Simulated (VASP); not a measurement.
# La2PI2 (P-3m1) in VASP: further runs, part 2 of 2

VASP 6.6.1. The steps go on from the part before.

### 4 Relaxation of cell and atoms, PBEsol

This run uses another cell than the first one, of 36.49 Å³/atom.

INCAR

```
SYSTEM = La2PI2
ALGO = Normal ; EDIFF = 1E-6
EDIFFG = -0.005 ; ENCUT = 600
GGA = PS ; IBRION = 2
ISIF = 3 ; ISMEAR = 0
LASPH = .True. ; LCHARG = .False.
LREAL = .False. ; LWAVE = .False.
NELM = 60 ; NSW = 100
PREC = Accurate ; SIGMA = 0.05
```

KPOINTS

```
k-points
0
Gamma
  9 9 4
  0 0 0
```

POSCAR

```
La2PI2
1.0
    4.3550053100      0.0000000000      0.0000000000
   -2.1775026500      3.7715452300      0.0000000000
    0.0000000000      0.0000000000     11.1086167900
I La P
2 2 1
Direct
    0.6666666667      0.3333333333      0.6616501300
    0.3333333333      0.6666666667      0.3383498700
    0.3333333333      0.6666666667      0.8545890200
    0.6666666667      0.3333333333      0.1454109800
    0.0000000000      0.0000000000      0.0000000000
```

Potentials or basis: VASP PAW PBE potentials, release 64 (I, La, P).

The run is started by

```console
> cat potpaw_PBE.64/I/POTCAR potpaw_PBE.64/La/POTCAR potpaw_PBE.64/P/POTCAR > POTCAR
> mpirun -np 1 vasp_std > vasp.out
```

OUTCAR:

```text
SYSTEM = La2PI2
   EDIFF = 1E-6
   EDIFFG = -0.005
   ENCUT = 600
   GGA = PS
   IBRION = 2
   ISIF = 3
   ISMEAR = 0
   LASPH = .True.
   LREAL = .False.
   NELM = 60
   NSW = 100
   PREC = Accurate

 ion  position               nearest neighbor table
   1  0.667  0.333  0.662-   3 3.30   3 3.30   3 3.30
   2  0.333  0.667  0.338-   4 3.30   4 3.30   4 3.30
   3  0.333  0.667  0.855-   5 2.99   5 2.99   5 2.99   1 3.30   1 3.30   1 3.30
   4  0.667  0.333  0.145-   5 2.99   5 2.99   5 2.99   2 3.30   2 3.30   2 3.30
   5  0.000  0.000  0.000-   3 2.99   4 2.99   3 2.99   4 2.99   4 2.99   3 2.99

  LATTYP: Found a hexagonal cell.
 ALAT       =     4.3550053100
 C/A-ratio  =     2.5507699760

  Lattice vectors:

 A1 = (   4.3550053100,   0.0000000000,   0.0000000000)
 A2 = (  -2.1775026500,   3.7715452300,   0.0000000000)
[... 387 lines left out ...]
  free energy    TOTEN  =       -27.96685649 eV

  energy without entropy =      -27.96274516  energy(sigma->0) =      -27.96480083

 E-fermi :   5.9586     XC(G=0):  -8.9943

 val. band max:        5.9476098670   @ k =   0.2222   0.0000   0.2500
 cond. band min:       5.9694126362   @ k =   0.2222   0.0000   0.0000
 fundamental gap:      0.0218027692
 Fermi energy:         5.9586271859

 k-point     1 :       0.0000    0.0000    0.0000
  band No.  band energies     occupation
      1     -26.8291      2.00000
      2     -26.7839      2.00000
      3     -11.0397      2.00000
      4     -10.5842      2.00000
      5     -10.4266      2.00000
      6     -10.4266      2.00000
[... 637 lines left out ...]
     23       7.6104      0.00000
     24       7.6521      0.00000

 [... further k-points ...]

------------------------ aborting loop because EDIFF is reached ----------------------------------------

  FORCE on cell =-STRESS in cart. coord.  units (eV):
  Direction    XX          YY          ZZ          XY          YZ          ZX
  --------------------------------------------------------------------------------------
  -------------------------------------------------------------------------------------
  Total       -0.0172846     -0.0172846     -0.0063068     -0.0000000     -0.0000000      0.0000000
  in kB       -0.1594711     -0.1594711     -0.0581878     -0.0000000     -0.0000000      0.0000000
  external PRESSURE =      -0.1257100 kB  Pullay stress =       0.0000000 kB
[... 20 lines left out ...]
  FREE ENERGIE OF THE ION-ELECTRON SYSTEM (eV)
  ---------------------------------------------------
  free  energy   TOTEN  =       -27.9668564950 eV

  energy  without entropy=      -27.9627451562  energy(sigma->0) =      -27.96480083

 reached required accuracy - stopping structural energy minimisation
```

It took 13 min on 1 thread of Intel Xeon 6975P-C (Granite Rapids), shared host; peak memory 0.53 GiB.

Results:

```
Free energy                           : -27.9669 eV
Relaxed volume                        : 34.73 Å³/atom
Relaxed cell                          : a = 4.272 Å, b = 4.272 Å, c = 10.987 Å, α = 90.00°, β = 90.00°, γ = 120.00°
Space group after relaxing (to 0.1 Å) : P-3m1 (No. 164)
Energy gained by relaxing             : 13.7 meV/atom
Ionic steps                           : 11
Pressure after relaxing               : 0.0 GPa
Largest force after relaxing          : 0.005 eV/Å
Band gap on the k mesh                : zero (an odd number of electrons rules out a gap without spin polarisation)
```

Forces on the atoms (eV/Å):
```
I    0.000  0.000 -0.005
I    0.000  0.000  0.005
La   0.000  0.000 -0.004
La   0.000  0.000  0.004
P    0.000  0.000  0.000
```

The path:
```
step  energy change (eV)  largest force (eV/Å)  pressure (GPa)  volume (Å³)
   1              0.0000                0.3001           -2.29       182.46
   2             -0.0429                0.2055            1.58       169.04
   3             -0.0671                0.0704           -0.01       173.87
   4             -0.0671                0.0715            0.05       173.70
   5             -0.0679                0.0253            0.05       173.62
   6             -0.0682                0.0236            0.05       173.56
   7             -0.0682                0.0252            0.05       173.54
   8             -0.0683                0.0073           -0.05       173.83
   9             -0.0683                0.0087           -0.04       173.77
  10             -0.0683                0.0105           -0.03       173.75
  11             -0.0683                0.0046           -0.01       173.66
```

Final structure:
```
I La P
1.0
     4.27204    0.00000    0.00000
    -2.13602    3.69969    0.00000
     0.00000    0.00000   10.98723
I La P
2 2 1
Direct
  0.66667 0.33333 0.66228
  0.33333 0.66667 0.33772
  0.33333 0.66667 0.85422
  0.66667 0.33333 0.14578
  0.00000 0.00000 0.00000
```

Levels at points of the mesh, in eV from the Fermi level:
| k point | band 18 | band 19 | band 20 | band 21 | band 22 | band 23 |
| --- | --- | --- | --- | --- | --- | --- |
| (0.00, 0.00, 0.00) | -1.96 | -1.74 | -1.74 | 0.83 | 0.88 | 0.88 |
| (0.00, 0.00, 0.50) | -2.54 | -1.79 | -1.79 | 0.87 | 0.89 | 0.89 |

Caveat: the PAW data sets were made with another functional, which shifts forces and pressure a little; spin-orbit coupling is left out, which moves the levels of the heavy elements; an odd number of electrons without spin polarisation forces a metal; a magnetic or distorted state may lie lower.

### 5 Summary

| task | cell | k mesh | cutoff (eV) | gap on the mesh (eV) | pressure (GPa) |
| --- | --- | --- | --- | --- | --- |
| single point | a = 4.272, b = 4.272, c = 10.967 Å, angles 90.0, 90.0, 120.0°, 5 atoms, atomic positions A | 9 × 9 × 4 | 520 | none | 0.0 |
| single point | a = 8.545, b = 8.545, c = 10.967 Å, angles 90.0, 90.0, 120.0°, 20 atoms, atomic positions B | 3 × 3 × 2, shifted | 520 | none | 0.0 |
| relaxation of cell and atoms | relaxed from a = 4.355, b = 4.355, c = 11.109 Å, angles 90.0, 90.0, 120.0°, 5 atoms, atomic positions C | 9 × 9 × 4 | 600 | none | 0.0 |

Alike in all rows: level PBEsol; potentials or basis VASP PAW PBE potentials, release 64 (I, La, P); no spin polarisation; smearing gaussian 0.05 eV.

Caveats: the PAW data sets were made with another functional, which shifts forces and pressure a little; spin-orbit coupling is left out, which moves the levels of the heavy elements; an odd number of electrons without spin polarisation forces a metal (at least some runs); a magnetic or distorted state may lie lower (at least some runs).

Absolute energies hang on the potentials; compare differences alone.

The gap in the log of VASP goes by the Fermi energy; the results here count the filled bands.